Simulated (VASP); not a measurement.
## HfO2: energy above the fitted minimum against volume, fitted and tested on a withheld row

System: HfO2, 4 Hf and 8 O in the cell, space group Pca2_1. From the study “HfO2 with optB86b-vdW: from relaxation to properties”.

Method: Birch-Murnaghan fit, optB86b-vdW; plane waves and PAW (VASP 6.6.1). Spin-orbit coupling is left out, and with elements this heavy it would split and shift bands near the edges, and it can change the kind of a small gap. No search among competing phases was made, and a listed structure need not be the one stable at ambient conditions. All values are for a static lattice at zero temperature.

The table, with one value held back:

| volume (Å³/atom) | energy above the fitted minimum (eV/atom) |
| --- | --- |
| 10.387 | 0.03716 |
| 10.608 | ? |
| 10.829 | 0.00411 |
| 11.05 | 0.00001 |
| 11.271 | 0.00309 |
| 11.492 | 0.01263 |
| 11.713 | 0.02799 |

Fit the rows given and predict the energy above the fitted minimum at volume = 10.608 Å³/atom.

**Law.** Energy against volume follows the Birch–Murnaghan form, which is a polynomial in the Eulerian strain: third order, a cubic in t = (V/11.05)^(−2/3) − 1. In symbols, E = c0 + c1 t + c2 t² + c3 t³, with energy above the fitted minimum in eV/atom.

**Fit.** Least squares on 6 rows gives c0 = 9.4526e-6, c1 = 0.0288156, c2 = 20.1411 and c3 = 2.90405.

| volume (Å³/atom) | t | computed | fit | computed − fit |
| --- | --- | --- | --- | --- |
| 10.387 | 0.042113 | 0.03716 | 0.037160 | 0.000000 |
| 10.829 | 0.01356 | 0.00411 | 0.004111 | -0.000001 |
| 11.05 | 0 | 0.00001 | 0.000009 | 0.000001 |
| 11.271 | -0.013115 | 0.00309 | 0.003089 | 0.000001 |
| 11.492 | -0.025808 | 0.01263 | 0.012631 | -0.000001 |
| 11.713 | -0.038101 | 0.02799 | 0.027990 | 0.000000 |

The slope vanishes at t = -7.15e-4, so the minimum lies at V = 11.05 × (1 + t)^(−3/2) = 11.06 Å³/atom. There B = V d²E/dV² = (4/9)(1 + t)² (d²E/dt²) / V = 259 GPa.

**Prediction.** At volume = 10.608 Å³/atom, t = 0.027588, so the law predicts 0.016195 eV/atom. The computed value is 0.01620 eV/atom, within one unit of its last digit of the prediction. The row lies between fitted rows, so this is an interpolation. The miss is of the size of the rounding of the printed values.

Measured cost of this study's runs, whether or not they are used above (VASP, optB86b-vdW, HfO2, 12 atoms, cutoff 520 eV), all on 8 MPI ranks of Intel Xeon 6975P-C (Granite Rapids), shared host:

| run | k-mesh | runs | wall time |
| --- | --- | --- | --- |
| cell relaxation | 5×5×5 | 1 | 11 min |
| SCF | 5×5×5 | 8 | 23 to 75 s each |
| SCF and bands | 5×5×5 | 1 | 2.1 min |
| SCF and DOS | 7×7×7 | 1 | 85 s |

[Hosts, paths, dates, database ids (printed as entryN), source tags and the programs' standing remarks are cut or masked in the printed files.]

[A measured line is paired with the nearest computed mode of its activity, which favours agreement.]

[In band tables of VASP the shares of atoms and orbitals are scaled to a sum of 1 inside the atoms' spheres.]
